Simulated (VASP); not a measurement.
# TiCd (P4/nmm) in VASP: further runs

The runs below take TiCd through single point, with r2SCAN.

All numbers are computed with VASP 6.6.1; they aren't measurements. Logs are shortened: lines on timing, memory, paths and dates and some standing lists are left out, and cuts for length are marked.

**1. The cell of the first run**

It takes space group P4/nmm (No. 129, tetragonal). The conventional cell has a = 2.883 Å, b = 2.883 Å, c = 9.020 Å, α = 90.00°, β = 90.00°, γ = 90.00°. Ti (site symmetry 4mm) has 8 Ti at 2.83 to 2.88 Å and 4 Cd at 3.09 Å within 3.7 Å. Within 3.8 Å of Cd (site symmetry 4mm) lie 8 Cd at 2.88 to 3.15 Å and 4 Ti at 3.09 Å.

**2. Single point, r2SCAN**

The input, POSCAR:

```
TiCd
1.0
    2.8833266312      0.0000000000      0.0000000000
    0.0000000000      2.8833266312      0.0000000000
    0.0000000000      0.0000000000      9.0202700989
Ti Cd
2 2
Direct
    0.0000000000      0.5000000000      0.6088453557
    0.5000000000      0.0000000000      0.3911546443
    0.0000000000      0.5000000000      0.1334553201
    0.5000000000      0.0000000000      0.8665446799
```

The input, INCAR.step1:

```
ALGO = Normal ; EDIFF = 1E-4
ENCUT = 520 ; GGA = PE
ISMEAR = 0 ; LASPH = T
LCHARG = F ; LREAL = F
LWAVE = T ; NBANDS = 32
NELM = 100 ; PREC = Accurate
SIGMA = 0.1
```

The input, INCAR.step2:

```
ALGO = Normal ; EDIFF = 1E-6
ENCUT = 520 ; ISIF = 2
ISMEAR = 0 ; ISTART = 1
LASPH = T ; LCHARG = F
LMIXTAU = T ; LREAL = F
LWAVE = F ; METAGGA = R2SCAN
NBANDS = 32 ; NELM = 100
PREC = Accurate ; SIGMA = 0.1
```

The input, KPOINTS:

```
k-points
0
Gamma
  14 14 6
```

Potentials or basis: VASP PAW PBE potentials, release 64 (Ti_sv, Cd).

The run is started by

```sh
> cat potpaw_PBE.64/Ti_sv/POTCAR potpaw_PBE.64/Cd/POTCAR > POTCAR
> cp INCAR.step1 INCAR
> mpirun -np 1 vasp_std > vasp.out
> cp INCAR.step2 INCAR
> mpirun -np 1 vasp_std > vasp.out
```

OUTCAR:

```text
EDIFF = 1E-6
   ENCUT = 520
   ISIF = 2
   ISMEAR = 0
   ISTART = 1
   LASPH = T
   LREAL = F
   METAGGA = R2SCAN
   NELM = 100
   PREC = Accurate

 ion  position               nearest neighbor table
   1  0.000  0.500  0.609-   2 2.83   2 2.83   2 2.83   2 2.83   4 3.09   4 3.09   4 3.09   4 3.09

   2  0.500  0.000  0.391-   1 2.83   1 2.83   1 2.83   1 2.83   3 3.09   3 3.09   3 3.09   3 3.09

   3  0.000  0.500  0.133-   2 3.09   2 3.09   2 3.09   2 3.09   4 3.15   4 3.15   4 3.15   4 3.15

   4  0.500  0.000  0.867-   1 3.09   1 3.09   1 3.09   1 3.09   3 3.15   3 3.15   3 3.15   3 3.15

  LATTYP: Found a simple tetragonal cell.
 ALAT       =     2.8833266312
 C/A-ratio  =     3.1284246472

  Lattice vectors:

 A1 = (   2.8833266312,   0.0000000000,   0.0000000000)
 A2 = (   0.0000000000,   2.8833266312,   0.0000000000)
 A3 = (   0.0000000000,   0.0000000000,   9.0202700989)

Analysis of symmetry for initial positions (statically):
=====================================================================
 Subroutine PRICEL returns:
 Original cell was already a primitive cell.

 Routine SETGRP: Setting up the symmetry group for a
 simple tetragonal supercell.

 Subroutine GETGRP returns: Found 16 space group operations
 (whereof  8 operations were pure point group operations)
 out of a pool of 16 trial point group operations.

The static configuration has the point symmetry D_2d.
 The point group associated with its full space group is D_4h.

Analysis of symmetry for dynamics (positions and initial velocities):
=====================================================================
 Subroutine PRICEL returns:
 Original cell was already a primitive cell.

 Routine SETGRP: Setting up the symmetry group for a
 simple tetragonal supercell.

 Subroutine GETGRP returns: Found 16 space group operations
 (whereof  8 operations were pure point group operations)
 out of a pool of 16 trial point group operations.

The dynamic configuration has the point symmetry D_2d.
 The point group associated with its full space group is D_4h.

 Subroutine INISYM returns: Found 16 space group operations
 (whereof  8 operations are pure point group operations),
 and found     1 'primitive' translations

----------------------------------------------------------------------------------------

[... 88 lines left out ...]
   ISTART =      1    job   : 0-new  1-cont  2-samecut
   ICHARG =      0    charge: 1-file 2-atom 10-const
   ISPIN  =      1    spin polarized calculation?
   LNONCOLLINEAR =      F non collinear calculations
   LSORBIT =      F    spin-orbit coupling
   LASPH  =      T    aspherical Exc in radial PAW
   ENCUT  =  520.0 eV  38.22 Ry    6.18 a.u.   5.36  5.36 16.77*2*pi/ulx,y,z
   NELM   =    100;   NELMIN=  2; NELMDL=  0     # of ELM steps
   EDIFF  = 0.1E-05   stopping-criterion for ELM
   LREAL  =      F    real-space projection
   EDIFFG = 0.1E-04   stopping-criterion for IOM
   NSW    =      0    number of steps for IOM
   IBRION =     -1    ionic relax: 0-MD 1-quasi-New 2-CG
   NFREE  =      0    steps in history (QN), initial steepest desc. (CG)
   ISIF   =      2    stress and relaxation
   ISYM   =      2    0-nonsym 1-usesym 2-fastsym
   POTIM  = 0.5000    time-step for ionic-motion
   TEBEG  =    0.0;   TEEND  =   0.0 temperature during run
   PSTRESS=    0.0 pullay stress
   NELECT =      48.0000    total number of electrons
   NUPDOWN=      -1.0000    fix difference up-down
   EMIN   =  10.00;   EMAX   =-10.00  energy-range for DOS
   EFERMI =   0.00;   METHOD = LEGACY
   ISMEAR =     0;   SIGMA  =   0.10  broadening in eV -4-tet -1-fermi 0-gaus
   EFERMI_NEDOS =   21; number of points for ismear=-14 and -15
   IALGO  =     38    algorithm
   IMIX   =      4    mixing-type and parameters
     AMIX     =   0.40;   BMIX     =  1.00
     AMIX_MAG =   1.60;   BMIX_MAG =  1.00
  volume/ion in A,a.u.               =      18.75       126.52
  Fermi-wavevector in a.u.,A,eV,Ry     =   1.410867  2.666153 27.083030  1.990547
  Thomas-Fermi vector in A             =   2.532777
   LORBIT       =      0    0 simple, 1 ext, 2 COOP (PROOUT), +10 PAW based schemes
   METAGGA = R2SCAN    functional components
   LHFCALC =     F    Hartree Fock is set to
   AEXX    =    0.0000 exact exchange contribution
   IVDW    =     0    specifies the selected vdW correction
   LEPSILON=     F    determine dielectric tensor
   LRPA    =     F    only Hartree local field effects (RPA)
 non-spin polarized calculation
 Gauss-broadening in eV      SIGMA  =   0.10
  energy-cutoff  :      520.00
  volume of cell :       74.99
 maximum number of plane-waves:      2049
 NGX is ok and might be reduce to    24
   NGX = 11   NGY = 11   NGZ = 33

 number of electron      48.0000000 magnetization

 Free energy of the ion-electron system (eV)
  ---------------------------------------------------
  ext. energy  EPLUGINS =         0.00000000
  ---------------------------------------------------
  free energy    TOTEN  =       -66.40918384 eV

  energy without entropy =      -66.39317093  energy(sigma->0) =      -66.40117738

 E-fermi :   5.6517     XC(G=0): -12.3557

 val. band max:        5.6478580511   @ k =   0.4286   0.0000   0.5000
 cond. band min:       5.6557735420   @ k =   0.4286   0.0714   0.5000
 fundamental gap:      0.0079154908
 Fermi energy:         5.6516894296

 k-point     1 :       0.0000    0.0000    0.0000
  band No.  band energies     occupation
      1     -53.7062      2.00000
      2     -53.5929      2.00000
      3     -29.0304      2.00000
      4     -28.7385      2.00000
      5     -28.7385      2.00000
      6     -28.6432      2.00000
[... 829 lines left out ...]
     31       8.5480      0.00000
     32       8.7619      0.00000

 [... further k-points ...]
[... 5 lines left out ...]
  --------------------------------------------------------------------------------------
  -------------------------------------------------------------------------------------
  Total        0.2388787      0.2388787      0.1808754      0.0000000     -0.0000000      0.0000000
  in kB        5.1036488      5.1036488      3.8644060      0.0000000     -0.0000000      0.0000000
  external PRESSURE =       4.6905679 kB  Pullay stress =       0.0000000 kB

 VOLUME and BASIS-vectors are now :
 -----------------------------------------------------------------------------
  energy-cutoff  :      520.00
  volume of cell :       74.99
      direct lattice vectors                 reciprocal lattice vectors
     2.883326631  0.000000000  0.000000000     0.346821615  0.000000000  0.000000000
     0.000000000  2.883326631  0.000000000     0.000000000  0.346821615  0.000000000
     0.000000000  0.000000000  9.020270099     0.000000000  0.000000000  0.110861425

 POSITION                                       TOTAL-FORCE (eV/Angst)
 -----------------------------------------------------------------------------------
      0.00000      1.44166      5.49195        -0.000000      0.000000      0.013642
      1.44166      0.00000      3.52832         0.000000     -0.000000     -0.013642
      0.00000      1.44166      1.20380         0.000000      0.000000      0.003634
      1.44166      0.00000      7.81647        -0.000000      0.000000     -0.003634
 -----------------------------------------------------------------------------------
    total drift:                                0.000000      0.000000      0.000000

  FREE ENERGIE OF THE ION-ELECTRON SYSTEM (eV)
  ---------------------------------------------------
  free  energy   TOTEN  =       -66.4091838352 eV

  energy  without entropy=      -66.3931709274  energy(sigma->0) =      -66.40117738
```

Wall time 14 min (1 thread of Intel Xeon 6975P-C (Granite Rapids), shared host); peak memory 0.41 GiB.

What came out:

```
Free energy            : -66.4092 eV
Pressure               : 0.5 GPa
Largest force          : 0.014 eV/Å
Band gap on the k mesh : zero (bands 24 and 25 overlap by 0.89 eV)
```

Forces in eV/Å, atoms in the order of the input:
```
Ti   0.000  0.000  0.014
Ti   0.000  0.000 -0.014
Cd   0.000  0.000  0.004
Cd   0.000  0.000 -0.004
```

Levels at points of the mesh, in eV from the Fermi level:
```
           k point  band 21  band 22  band 23  band 24  band 25  band 26  band 27  band 28
(0.00, 0.00, 0.00)    -5.27    -2.07    -1.57    -0.56     0.01     1.32     1.32     2.08
(0.50, 0.00, 0.00)    -2.50    -2.50    -1.20    -1.20     0.26     0.26     1.19     1.19
(0.50, 0.50, 0.00)    -1.46    -1.46     0.78     0.78     0.93     0.93     2.25     2.25
(0.00, 0.00, 0.50)    -3.63    -3.09    -1.57    -0.98     0.01     1.33     1.33     2.03
(0.50, 0.00, 0.50)    -2.18    -2.18    -1.65    -1.65     0.29     0.29     1.19     1.19
(0.50, 0.50, 0.50)    -1.29    -1.29    -0.21    -0.21     2.22     2.22     2.71     2.71
```

Caveat: the PAW data sets were made with another functional, which shifts forces and pressure a little.

**3. Single point, r2SCAN**

This run uses another cell than the first one, of 18.88 Å³/atom.

The input, POSCAR:

```
TiCd
1.0
    2.9040000000      0.0000000000      0.0000000000
    0.0000000000      2.9040000000      0.0000000000
    0.0000000000      0.0000000000      8.9540000000
Ti Cd
2 2
Direct
    0.0000000000      0.5000000000      0.6080000000
    0.5000000000      0.0000000000      0.3920000000
    0.0000000000      0.5000000000      0.1300000000
    0.5000000000      0.0000000000      0.8700000000
```

The input, INCAR.step1:

```
PREC     = Accurate       # precision mode
ENCUT    = 520            # plane-wave cutoff, eV
ISMEAR   = 0              # smearing method
SIGMA    = 0.1            # smearing width, eV
LREAL    = False          # projectors in reciprocal space
LASPH    = True           # aspherical terms in the spheres
NELM     = 100            # most SCF steps
NBANDS   = 32             # bands
GGA      = PE             # functional
ALGO     = Normal         # electronic algorithm
EDIFF    = 1E-4           # SCF threshold, eV
LWAVE    = True           # write WAVECAR
LCHARG   = False          # write CHGCAR
```

The input, INCAR.step2:

```
PREC     = Accurate       # precision mode
ENCUT    = 520            # plane-wave cutoff, eV
EDIFF    = 1E-7           # SCF threshold, eV
ISMEAR   = 0              # smearing method
SIGMA    = 0.1            # smearing width, eV
LREAL    = False          # projectors in reciprocal space
LASPH    = True           # aspherical terms in the spheres
NELM     = 100            # most SCF steps
ALGO     = Normal         # electronic algorithm
ISIF     = 2              # what is computed and relaxed
LWAVE    = False          # write WAVECAR
LCHARG   = False          # write CHGCAR
METAGGA  = R2SCAN         # meta-GGA
LMIXTAU  = True         
NBANDS   = 32             # bands
ISTART   = 1
```

The input, KPOINTS:

```
regular mesh
0
Gamma
  6 6 2
```

Potentials or basis: VASP PAW PBE potentials, release 64 (Ti_sv, Cd).

The run is started by

```sh
> cat potpaw_PBE.64/Ti_sv/POTCAR potpaw_PBE.64/Cd/POTCAR > POTCAR
> cp INCAR.step1 INCAR
> mpirun -np 1 vasp_std > vasp.out
> cp INCAR.step2 INCAR
> mpirun -np 1 vasp_std > vasp.out
```

OUTCAR:

```text
PREC = Accurate
   ENCUT = 520
   EDIFF = 1E-7
   ISMEAR = 0
   LREAL = False
   LASPH = True
   NELM = 100
   ISIF = 2
   METAGGA = R2SCAN
   ISTART = 1

 ion  position               nearest neighbor table
   1  0.000  0.500  0.608-   2 2.82   2 2.82   2 2.82   2 2.82   4 3.12   4 3.12   4 3.12   4 3.12

   2  0.500  0.000  0.392-   1 2.82   1 2.82   1 2.82   1 2.82   3 3.12   3 3.12   3 3.12   3 3.12

[... 899 lines left out ...]
  FORCE on cell =-STRESS in cart. coord.  units (eV):
  Direction    XX          YY          ZZ          XY          YZ          ZX
  --------------------------------------------------------------------------------------
  -------------------------------------------------------------------------------------
  Total       -0.3739896     -0.3739896      0.5678325      0.0000000      0.0000000      0.0000000
  in kB       -7.9352360     -7.9352360     12.0481531      0.0000000      0.0000000      0.0000000
  external PRESSURE =      -1.2741063 kB  Pullay stress =       0.0000000 kB

 VOLUME and BASIS-vectors are now :
 -----------------------------------------------------------------------------
  energy-cutoff  :      520.00
  volume of cell :       75.51
      direct lattice vectors                 reciprocal lattice vectors
     2.904000000  0.000000000  0.000000000     0.344352617  0.000000000  0.000000000
     0.000000000  2.904000000  0.000000000     0.000000000  0.344352617  0.000000000
     0.000000000  0.000000000  8.954000000     0.000000000  0.000000000  0.111681930

 POSITION                                       TOTAL-FORCE (eV/Angst)
 -----------------------------------------------------------------------------------
      0.00000      1.45200      5.44403        -0.000000      0.000000      0.279232
      1.45200      0.00000      3.50997        -0.000000      0.000000     -0.279232
      0.00000      1.45200      1.16402        -0.000000     -0.000000      0.207004
      1.45200      0.00000      7.78998         0.000000      0.000000     -0.207004
 -----------------------------------------------------------------------------------
    total drift:                                0.000000      0.000000      0.000000

  FREE ENERGIE OF THE ION-ELECTRON SYSTEM (eV)
  ---------------------------------------------------
  free  energy   TOTEN  =       -66.3805857366 eV

  energy  without entropy=      -66.3566122914  energy(sigma->0) =      -66.36859901
```

Wall time 2.7 min (1 thread of Intel Xeon 6975P-C (Granite Rapids), shared host); peak memory 0.22 GiB.

What came out:

| Item | Value |
| --- | --- |
| Free energy | -66.3806 eV |
| Pressure | -0.1 GPa |
| Largest force | 0.279 eV/Å |
| Band gap on the k mesh | zero (bands 24 and 25 overlap by 0.66 eV) |

Forces in eV/Å, atoms in the order of the input:
```
Ti   0.000  0.000  0.279
Ti   0.000  0.000 -0.279
Cd   0.000  0.000  0.207
Cd   0.000  0.000 -0.207
```

Levels at points of the mesh, in eV from the Fermi level:
```csv
k point,band 20,band 21,band 22,band 23,band 24,band 25,band 26,band 27,band 28,band 29
"(0.00, 0.00, 0.00)",-6.42,-5.44,-2.22,-1.76,-0.69,-0.10,1.10,1.10,2.03,2.49
"(0.50, 0.00, 0.00)",-3.66,-2.67,-2.67,-1.43,-1.43,0.12,0.12,0.97,0.97,1.61
"(0.50, 0.50, 0.00)",-2.43,-1.65,-1.65,0.56,0.56,0.61,0.61,2.06,2.06,3.54
"(0.00, 0.00, 0.50)",-7.18,-3.77,-3.22,-1.76,-1.14,-0.10,1.11,1.11,1.96,2.49
"(0.50, 0.00, 0.50)",-3.71,-2.38,-2.38,-1.86,-1.86,0.17,0.17,0.97,0.97,2.40
"(0.50, 0.50, 0.50)",-2.43,-1.46,-1.46,-0.49,-0.49,2.01,2.01,2.47,2.47,2.87
```

Caveat: the k points lie up to 0.36 Å⁻¹ apart, too coarse for converged energies and pressures of a metal; the PAW data sets were made with another functional, which shifts forces and pressure a little.
